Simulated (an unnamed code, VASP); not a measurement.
# SiO2: VASP beside the unnamed code

Aim: how closely do two programs agree when they are given the same cell, functional and k mesh? The cell is taken from a series of runs on this material, whose earlier steps may have relaxed, scaled, displaced or heated it; both programs get it as it stands.

Calculated with the unnamed code; plane waves, with VASP 6.6.1 beside it; LDA.

## Step 1: The starting structure

Symmetry: P2_1, No. 4, monoclinic system. Conventional cell: a = 4.931 Å, b = 8.180 Å, c = 5.005 Å, α = 90.00°, β = 118.37°, γ = 90.00°. Nearest to Si lie 4 O at 1.60 to 1.61 Å. Nearest to Si lie 4 O at 1.60 to 1.62 Å. Nearest to O lie 2 Si at 1.61 to 1.62 Å. Nearest to O lie 2 Si at 1.60 Å. O has 2 Si at 1.61 Å nearest. Nearest to O lie 2 Si at 1.61 Å. Farther neighbours and most contacts between anions are not listed.

## Step 2: unnamed code: dielectric response, LDA

The unnamed code runs on its PAW soft_1 files.

The response to a field tests empty states and converges slowly with the mesh.

File input.yaml:

```yaml
crystal:
  lattice:
    - [4.9307837218, 0.0, 0.0]
    - [0.0, 8.17971366, 0.0]
    - [-2.3780493166, 0.0, 4.4040313598]
  atoms:
    - { symbol: Si, position: [0.58146214, 0.9377826, 0.34949101] }
    - { symbol: Si, position: [0.74575334, 0.56365971, 0.3062191] }
    - { symbol: Si, position: [0.41853786, 0.4377826, 0.65050899] }
    - { symbol: Si, position: [0.25424666, 0.06365971, 0.6937809] }
    - { symbol: O, position: [0.45117988, 0.94626616, 0.59021594] }
    - { symbol: O, position: [0.65077594, 0.75068899, 0.3094447] }
    - { symbol: O, position: [0.10910545, 0.54541515, 0.53409971] }
    - { symbol: O, position: [0.67750332, 0.51128639, 0.96943849] }
    - { symbol: O, position: [0.54882012, 0.44626616, 0.40978406] }
    - { symbol: O, position: [0.34922406, 0.25068899, 0.6905553] }
    - { symbol: O, position: [0.89089455, 0.04541515, 0.46590029] }
    - { symbol: O, position: [0.32249668, 0.01128639, 0.03056151] }
kpoints:
  mp_grid: { grid: [6, 4, 6] }
hamiltonian:
  xc: lda
  pseudopotentials: { kind: paw, paw: { folder: soft_1 }, xc_functional: pbe }
scf:
  occupations: { method: fixed }
dielectric: {}
```

Launch:

```sh
> dft run input.yaml --threads 3 --pin off --max-ram 92160MiB --backend cuda --events-out ev --progress --plain --runs-dir out --devices 1 --max-vram 13GiB
```

Numbers of over 12 decimals in the logs are rounded to 6 here.

Log:

```text
GPUs: using 1 of 1 available (devices: 1).
Engine: dft, x86_64-unknown-linux-gnu
Pseudopotentials: kind: paw
Pseudopotential: Si, paw, valence charge 4, recommended cutoff 420 eV (normal), soft_1/Si.paw
Pseudopotential: O, paw, valence charge 6, recommended cutoff 420 eV (normal), soft_1/O.paw
Functional definition: SPW92
  exchange = slater_x
  correlation = pw_c
device memory: the entry about to start is reckoned to put 3.4 GiB on a device that reports 56.4 GiB free (of which the cap on the GPU budget leaves the run 13.0 GiB)
GPU FFT provider: cuFFT
GPU libraries: cuBLAS 13.8.2, cuFFT 12.4.0, cuSOLVER 12.3.4
Crystal: 12 atoms, lattice volume = 177.625 Å³
Basis set: ecut = 420 eV, 3479 PW (Γ), exchange–correlation on 72×120×72 points (8 copies of the dense FFT grid, shifted against one another)
Bands: 44, of which v1, the nominal top of the filled ones, is band 32 counted from 1 (31 counted from 0)
Symmetry: 2 space group operations
k-points: 76 of 144 (irreducible under 1 space group operation, time reversal used)
Non-local potential: Si, projectors of the file, l = 0: 2, l = 1: 2, l = 2: 1
Non-local potential: O, projectors of the file, l = 0: 2, l = 1: 2, l = 2: 1
PAW form: soft (Blöchl's): semilocal exchange-correlation on the pseudo side does not see the compensation charge
PAW frozen core: Si, regenerated for the run's functional, and the local potential with it (the file was generated under x = pbe(κ = 0.804, μ = 0.219515), c = pbe(β = 0.066725))
PAW frozen core: O, regenerated for the run's functional, and the local potential with it (the file was generated under x = pbe(κ = 0.804, μ = 0.219515), c = pbe(β = 0.066725))
PAW one-centre angular grid: Si, 110 points (default); XC on 64 Gauss nodes
PAW one-centre angular grid: O, 110 points (default); XC on 64 Gauss nodes
Initial density: superposition of atomic densities (chi_scale 0.1, normalization cell, long waves kept (reshape's long-wave potential 0.01 eV rms))
Initial wavefunctions: pseudopotential atomic-orbital guess
GPU buffer pool allocated for 77760 grid points (all kernels)
GPU transforms: local potential and band sums: pruned to the plane-wave sphere, on 36×60×36
Functional: x = slater, c = lda
SCF iter   1: F=—  HF=-6897.406171 eV  |F-HF|=—  |Δ(HF+E_count)|=         —  Δρ=1.18e-1  dr2=2.21e1  ethr=3.10e-3  ⟨swp⟩=4.8  Hψ=13410  notcnv=0  defer=682
preconditioner: auto → Resta (q_TF=auto, 2.301 Å⁻¹)  ε∞=2.6  [insulator: Δε(μ)=7.239 eV  Ē_g=17.858 eV  n_scr=34 (ndim 8)  ℏωp=22.3 eV  f_vac=0.128  ε∞_Penn≈2.6]
SCF iter   2: F=—  HF=-6891.115479 eV  |F-HF|=—  |Δ(HF+E_count)|=    6.29e0  Δρ=4.08e-2  dr2=1.19e0  ethr=3.10e-3  ⟨swp⟩=4.2  Hψ=9053  notcnv=0  defer=716
SCF iter   3: F=—  HF=-6890.840868 eV  |F-HF|=—  |Δ(HF+E_count)|=   2.75e-1  Δρ=1.87e-2  dr2=3.71e-1  ethr=1.86e-3  ⟨swp⟩=2.0  Hψ=3155  notcnv=0  defer=756
SCF iter   4: F=—  HF=-6890.755804 eV  |F-HF|=—  |Δ(HF+E_count)|=   8.51e-2  Δρ=1.54e-3  dr2=3.95e-3  ethr=5.79e-4  ⟨swp⟩=3.2  Hψ=5483  notcnv=0  defer=759
SCF iter   5: F=—  HF=-6890.758591 eV  |F-HF|=—  |Δ(HF+E_count)|=   2.79e-3  Δρ=7.90e-4  dr2=8.29e-4  ethr=6.17e-6  ⟨swp⟩=3.0  Hψ=5532  notcnv=0  defer=760
SCF iter   6: F=—  HF=-6890.758582 eV  |F-HF|=—  |Δ(HF+E_count)|=   8.17e-6  Δρ=3.02e-4  dr2=1.31e-4  ethr=1.30e-6  ⟨swp⟩=2.0  Hψ=5210  notcnv=0  defer=760
SCF iter   7: F=—  HF=-6890.758573 eV  |F-HF|=—  |Δ(HF+E_count)|=   9.83e-6  Δρ=6.45e-5  dr2=8.53e-6  ethr=2.04e-7  ⟨swp⟩=2.0  Hψ=4638  notcnv=0  defer=760
SCF iter   8: F=—  HF=-6890.758750 eV  |F-HF|=—  |Δ(HF+E_count)|=   1.78e-4  Δρ=1.09e-5  dr2=3.03e-7  ethr=1.33e-8  ⟨swp⟩=2.5  Hψ=5330  notcnv=0  defer=706
SCF iter   9: F=—  HF=-6890.758751 eV  |F-HF|=—  |Δ(HF+E_count)|=   6.49e-7  Δρ=3.00e-6  dr2=1.52e-8  ethr=4.73e-10  ⟨swp⟩=2.0  Hψ=4568  notcnv=0  defer=713
SCF iter  10: F=—  HF=-6890.758751 eV  |F-HF|=—  |Δ(HF+E_count)|=   1.41e-8  Δρ=3.05e-6  dr2=1.16e-8  ethr=2.38e-11  ⟨swp⟩=2.0  Hψ=5356  notcnv=0  defer=714
SCF iter  11: F=—  HF=-6890.758751 eV  |F-HF|=—  |Δ(HF+E_count)|=   2.76e-9  Δρ=4.70e-7  dr2=3.12e-10  ethr=1.81e-11  ⟨swp⟩=2.0  Hψ=4901  notcnv=0  defer=714
SCF iter  12: F=-6890.758751 eV  HF=-6890.758751 eV  |F-HF|=1.27e-11  |Δ(HF+E_count)|=  7.19e-11  Δρ=1.76e-7  dr2=3.76e-11  ethr=1.00e-12  ⟨swp⟩=15.0  Hψ=18389  notcnv=0
SCF 1 converged in 12 iterations: F = -6890.758751 eV  dr2 = 3.76e-11
  greatest PAW one-centre occupation: 0.855 electrons in one spin orbital (limit 2), on the O atom at site 8 (counted from 0), in its partial waves of l = 0
the response reads at least the filled bands of the reference SCF and the lowest empty band at each k-point, and that SCF's band table does not vouch for those bands. The notice of the band table in this run's record says why
device memory: the entry about to start is reckoned to put 0.7 GiB on a device that reports 62.8 GiB free (of which the cap on the GPU budget leaves the run 12.8 GiB)
NSCF: frozen V_eff on 1 k-points
device memory: the entry about to start is reckoned to put 0.8 GiB on a device that reports 63.2 GiB free (of which the cap on the GPU budget leaves the run 12.8 GiB)
NSCF: frozen V_eff on 1 k-points
device memory: the entry about to start is reckoned to put 0.1 GiB (of the 0.4 GiB reckoned in all, the device holds 0.3 GiB already) on a device that reports 63.3 GiB free (of which the cap on the GPU budget leaves the run 12.8 GiB)
device memory: the entry about to start is reckoned to put 2.8 GiB (of the 3.1 GiB reckoned in all, the device holds 0.3 GiB already) on a device that reports 63.5 GiB free (of which the cap on the GPU budget leaves the run 12.8 GiB)
DFPT response loops at Γ: preconditioner auto → none (the input reference at scf.mixing.eps_inf says where Resta's filter doesn't serve); β = 0.50; Broyden in place of MSR1
SCF converged after 12 iterations
Free energy (F): -6890.758751 eV
Harris-Foulkes:  -6890.758751 eV  (|F-HF|=1.27e-11)
Internal energy: -6890.758751 eV  (E = F + TS)
E sigma→0 (E₀):  -6890.758751 eV
Fermi energy:    0.723056 eV
--- Per-component energies (eV) ---
  E_band       = -390.819324
  E_kinetic    = 1546.530078
  E_local      = -4634.183427  (includes V_loc(G=0)·N_el)
  E_nonlocal   = 528.968939
  E_hartree    = 1732.533853
  E_xc         = -789.547285
  E_vxc        = -919.774612  (∫ρ·V_xc dr)
  E_paw        = -3165.170987  (= ΣΔE_a)
  E_vpaw       = -377.435215  (= ΣTr[D̂ρ^β])
  E_aug_tail   = 0.006864  (compensation charges beyond the density's cutoff)
  E_ewald      = -2111.009480
  E_core_change = 1.112695  (= ΣΔE_core)
  E_smearing   = -0.000000  (= −TS)
  E_closure    = -0.000000  (closes the sum)
  Σ components = -6890.758751   (vs F -6890.758751, Δ=0.00e0)
--- Band table (eV; the first three rows and the last of 76) ---
  k-point 0: bands = [... 28 lower, 0.1400, 0.3668, 0.5836, 0.7231, 6.2336, 8.5970, 9.1437, 9.5894, ... 8 higher]
  k-point 1: bands = [... 28 lower, 0.0781, 0.3113, 0.4931, 0.7230, 6.6026, 8.8502, 9.2106, 9.6511, ... 8 higher]
  k-point 2: bands = [... 28 lower, -0.1144, 0.1881, 0.2827, 0.7212, 7.5174, 9.3470, 9.4270, 9.6618, ... 8 higher]
  k-point 75: bands = [... 28 lower, 0.0847, 0.0847, 0.3837, 0.3837, 8.9359, 8.9359, 9.4016, 9.4016, ... 8 higher]
--- Dielectric response (ions clamped): 3 representative field directions + reference, on 76 of 144 k-points (Σ response iterations 30) ---
  k mesh reduced under 1 symmetry operation, with k and −k counted as one. Each operation leaves every solved perturbation unchanged. A smaller set is not considered because the run solves the response to a homogeneous field
  ε∞ (high-frequency dielectric tensor):
        2.254914     0.000000    -0.000326
        0.000000     2.260618     0.000000
       -0.000326     0.000000     2.253454
  Born effective charges Z* (e; rows j = field, columns β = displacement):
    site 0:
         3.35466    0.15176   -0.23338
        -0.35005    3.41075    0.12797
         0.21497   -0.00677    3.32587
    site 1:
         3.34476    0.14196    0.26028
        -0.37490    3.38334    0.01927
        -0.18974   -0.01339    3.35917
    site 2:
         3.35466   -0.15176   -0.23338
         0.35005    3.41075   -0.12797
         0.21497    0.00677    3.32587
    site 3:
         3.34476   -0.14196    0.26028
         0.37490    3.38334   -0.01927
        -0.18974    0.01339    3.35917
    site 4:
        -2.18318    0.46711    0.74401
         0.47080   -1.29324   -0.26878
         0.71020   -0.25470   -1.48950
    site 5:
        -1.13191    0.36472    0.02621
         0.60873   -3.03407   -0.12537
         0.02686   -0.07821   -1.01812
    site 6:
        -2.29463    0.49212   -0.77851
         0.50773   -1.27640    0.30275
        -0.75265    0.28046   -1.47608
    site 7:
[...]
site 8:
[...]
site 9:
[...]
-0.60873   -3.03407    0.12537
         0.02686    0.07821   -1.01812
    site 10:
        -2.29463   -0.49212   -0.77851
        -0.50773   -1.27640   -0.30275
        -0.75265   -0.28046   -1.47608
    site 11:
        -1.08970    0.02594   -0.01861
         0.02788   -1.19038    0.56298
        -0.00965    0.56289   -2.70133
  Z* charge neutrality: 2.384e-5 e pre-enforcement
  k-mesh period / interband length: 30.0 Å / 1.02 Å = 29.54 at k = (0.0000, 0.0000, 0.0000), direct gap 5.511 eV — 14 or more, which is no proof of convergence
```

It took 36 s on 1 × NVIDIA H100 80GB HBM3 (shared by up to 6 runs) with 3 threads of AMD EPYC 7R13 (Zen 3), shared host; peak memory 2.5 GiB.

[end of part 1 of 2]

[Lines on the potential files, build, host, timing and source positions are cut from VASP's logs without a mark.]

[Logs are printed without paths, hosts, clocks, repeated set-up lines and the standing remarks that a program may print on its own settings, such as how far it seeks lower states.]

[Hosts, paths, dates, database ids (printed as entryN), source tags and the programs' standing remarks are cut or masked in the printed files.]

[VASP runs that did not converge can be left out without a line of their own.]
